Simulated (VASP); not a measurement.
# ZnCu2 (P-3m1) in VASP: notebook, part 2 of 2

VASP 6.6.1.

### 3 Single point, PBEsol (Cu -> Mg on all its sites, cell and atoms relaxed)

The input, INCAR:

```
SYSTEM = Mg2Zn
ALGO = Normal
EDIFF = 1E-7
ENCUT = 520
GGA = PS
ISIF = 2
ISMEAR = 0
LASPH = .True.
LCHARG = .True.
LELF = .True.
LREAL = .False.
LVHAR = .True.
LWAVE = .False.
NBANDS = 15
NELM = 100
PREC = Accurate
SIGMA = 0.1
```

The input, KPOINTS:

```
k-points
0
Gamma
  9 9 4
  0 0 0
```

The input, POSCAR:

```
Mg2Zn
1.0
    3.0923856962      0.0000000000      0.0000000000
   -1.5461928481      2.6780845712      0.0000000000
    0.0000000000      0.0000000000      7.0518763470
Zn Mg
1 2
Direct
    0.0000000000      0.0000000000      0.0000000000
    0.3333333333      0.6666666667      0.6852843905
    0.6666666667      0.3333333333      0.3147156095
```

Potentials or basis: VASP PAW PBE potentials, release 64 (Zn, Mg).

Run with:

```console
$ cat potpaw_PBE.64/Zn/POTCAR potpaw_PBE.64/Mg/POTCAR > POTCAR
$ mpirun -np 1 vasp_std > vasp.out
```

OUTCAR:

```text
SYSTEM = Mg2Zn
   EDIFF = 1E-7
   ENCUT = 520
   GGA = PS
   ISIF = 2
   ISMEAR = 0
   LASPH = .True.
   LREAL = .False.
   NELM = 100
   PREC = Accurate

 ion  position               nearest neighbor table
   1  0.000  0.000  0.000-   2 2.85   3 2.85   2 2.85   3 2.85   3 2.85   2 2.85
   2  0.333  0.667  0.685-   1 2.85   1 2.85   1 2.85   3 3.16   3 3.16   3 3.16
   3  0.667  0.333  0.315-   1 2.85   1 2.85   1 2.85   2 3.16   2 3.16   2 3.16

[... 630 lines left out ...]

  FORCE on cell =-STRESS in cart. coord.  units (eV):
  Direction    XX          YY          ZZ          XY          YZ          ZX
  --------------------------------------------------------------------------------------
  -------------------------------------------------------------------------------------
  Total        0.1548260      0.1548260      0.0097583     -0.0000000      0.0000000      0.0000000
  in kB        4.2474842      4.2474842      0.2677083     -0.0000000      0.0000000      0.0000000
  external PRESSURE =       2.9208922 kB  Pullay stress =       0.0000000 kB

 VOLUME and BASIS-vectors are now :
 -----------------------------------------------------------------------------
  energy-cutoff  :      520.00
  volume of cell :       58.40
      direct lattice vectors                 reciprocal lattice vectors
     3.092385696  0.000000000  0.000000000     0.323374927  0.186700601  0.000000000
    -1.546192848  2.678084571  0.000000000     0.000000000  0.373401203  0.000000000
     0.000000000  0.000000000  7.051876347     0.000000000  0.000000000  0.141806230

 POSITION                                       TOTAL-FORCE (eV/Angst)
 -----------------------------------------------------------------------------------
      0.00000      0.00000      0.00000         0.000000      0.000000      0.000000
     -0.00000      1.78539      4.83254        -0.000000      0.000000      0.015785
      1.54619      0.89269      2.21934         0.000000     -0.000000     -0.015785
 -----------------------------------------------------------------------------------
    total drift:                                0.000000      0.000000      0.000000

  FREE ENERGIE OF THE ION-ELECTRON SYSTEM (eV)
  ---------------------------------------------------
  free  energy   TOTEN  =        -4.9285207946 eV

  energy  without entropy=       -4.9198465943  energy(sigma->0) =       -4.92418369
```

Wall time 28 s (1 thread of Intel Xeon 6975P-C, shared host); peak memory 0.2 GiB.

What came out:

```yaml
Free_energy: -4.9285 eV
Pressure: 0.3 GPa
Largest_force: 0.016 eV/Å
Band_gap_on_the_k_mesh: none (metal or under the smearing width)
```

Forces on the atoms (eV/Å):
```
Zn   0.000  0.000  0.000
Mg   0.000  0.000  0.016
Mg   0.000  0.000 -0.016
```

Caveat: the PAW data sets were made with another functional, which shifts forces and pressure a little.

### 4 Relaxation of cell and atoms, PBEsol (Cu -> Mg on all its sites, in the parent's cell)

The input, INCAR:

```
PREC = Accurate ; ENCUT = 600
EDIFF = 1E-6 ; ISMEAR = 0
SIGMA = 0.1 ; LREAL = F
LASPH = T ; NELM = 100
ALGO = Normal ; ISIF = 3
LWAVE = F ; LCHARG = F
GGA = PS ; IBRION = 2
NSW = 80 ; EDIFFG = -0.05
```

The input, KPOINTS:

```
Automatic mesh
0
Gamma
  9 9 4
```

The input, POSCAR:

```
Mg2Zn
1.0
    2.6630311164      0.0000000000      0.0000000000
   -1.3315155582      2.3062525978      0.0000000000
    0.0000000000      0.0000000000      6.4260838210
Zn Mg
1 2
Direct
    0.0000000000      0.0000000000      0.0000000000
    0.3333333333      0.6666666667      0.6625611936
    0.6666666667      0.3333333333      0.3374388064
```

Run with:

```console
$ cat potpaw_PBE.64/Zn/POTCAR potpaw_PBE.64/Mg/POTCAR > POTCAR
$ mpirun -np 1 vasp_std > vasp.out
```

It took 1.9 min on 1 thread of Intel Xeon 6975P-C, shared host; peak memory 0.2 GiB.

It converged, with:

| Item | Value |
| --- | --- |
| Free energy | -4.9264 eV |
| Relaxed volume | 19.62 Å³/atom |
| Relaxed cell | a = 3.112 Å, b = 3.112 Å, c = 7.021 Å, α = 90.00°, β = 90.00°, γ = 120.00° |
| Space group after relaxing (to 0.05 Å) | P-3m1 (No. 164) |
| Energy gained by relaxing | 629.4 meV/atom |
| Ionic steps | 9 |
| Pressure after relaxing | 0.0 GPa |
| Largest force after relaxing | 0.041 eV/Å |
| Band gap on the k mesh | none (metal or under the smearing width) |

Forces in eV/Å, atoms in the order of the input:
```
Zn   0.000  0.000  0.000
Mg   0.000  0.000  0.041
Mg   0.000  0.000 -0.041
```

Stress tensor (GPa, compression positive):
```
-0.13  0.00  0.00
 0.00 -0.13  0.00
 0.00  0.00  0.17
```

Step by step:
```csv
step,energy change (eV),largest force (eV/Å),pressure (GPa),volume (Å³)
1,0.0000,1.6838,40.17,39.47
2,-1.8157,0.2919,-1.95,61.46
3,-1.8278,0.3491,0.04,58.42
4,-1.8287,0.3377,-0.27,58.95
5,-1.8284,0.3288,-0.60,59.40
6,-1.8505,0.2981,-0.50,59.18
7,-1.8865,0.0896,0.21,58.48
8,-1.8865,0.0841,0.27,58.46
9,-1.8882,0.0411,-0.03,58.87
```

Final structure:
```
Zn Mg
1.0
     3.11157    0.00000    0.00000
    -1.55579    2.69470    0.00000
     0.00000    0.00000    7.02129
Zn Mg
1 2
Direct
  0.00000 0.00000 0.00000
  0.33333 0.66667 0.68502
  0.66667 0.33333 0.31498
```

Levels at points of the mesh, in eV from the Fermi level:
```tsv
k point	band 4	band 5	band 6	band 7	band 8	band 9	band 10	band 11	band 12
(0.00, 0.00, 0.00)	-7.14	-7.00	-7.00	-4.68	-4.62	3.81	4.71	10.65	10.65
(0.00, 0.00, 0.50)	-7.14	-7.00	-7.00	-6.51	-1.38	-0.38	9.69	10.94	11.41
```

Caveat: the volume moved by over 15 % at a fixed basis, so the end points are rough; the PAW data sets were made with another functional, which shifts forces and pressure a little; the relaxation stopped at a loose force limit of 0.05 eV/Å, so its end isn't a converged minimum.

### 5 The runs side by side

```csv
task,potentials or basis,cell,k mesh,cutoff (eV),gap on the mesh (eV),pressure (GPa),largest force (eV/Å)
single point,"VASP PAW PBE potentials, release 64 (Zn, Cu)",as given,18 × 18 × 8,520,none,0.7,0.01
single point,"VASP PAW PBE potentials, release 64 (Zn, Mg)","Cu -> Mg on all its sites, cell and atoms relaxed",9 × 9 × 4,520,none,0.3,0.02
relaxation of cell and atoms,"VASP PAW PBE potentials, release 64 (Zn, Mg)","relaxed from: Cu -> Mg on all its sites, in the parent's cell",9 × 9 × 4,600,none,0.0,0.04
```

Alike in all rows: level PBEsol; no spin polarisation; smearing gaussian 0.1 eV.

Caveats: the PAW data sets were made with another functional, which shifts forces and pressure a little; the volume moved by over 15 % at a fixed basis, so the end points are rough (some runs); the relaxation stopped at a loose force limit of 0.05 eV/Å, so its end isn't a converged minimum (some runs).

Total energies depend on the potentials used, so only differences within one code and one set of settings carry meaning.
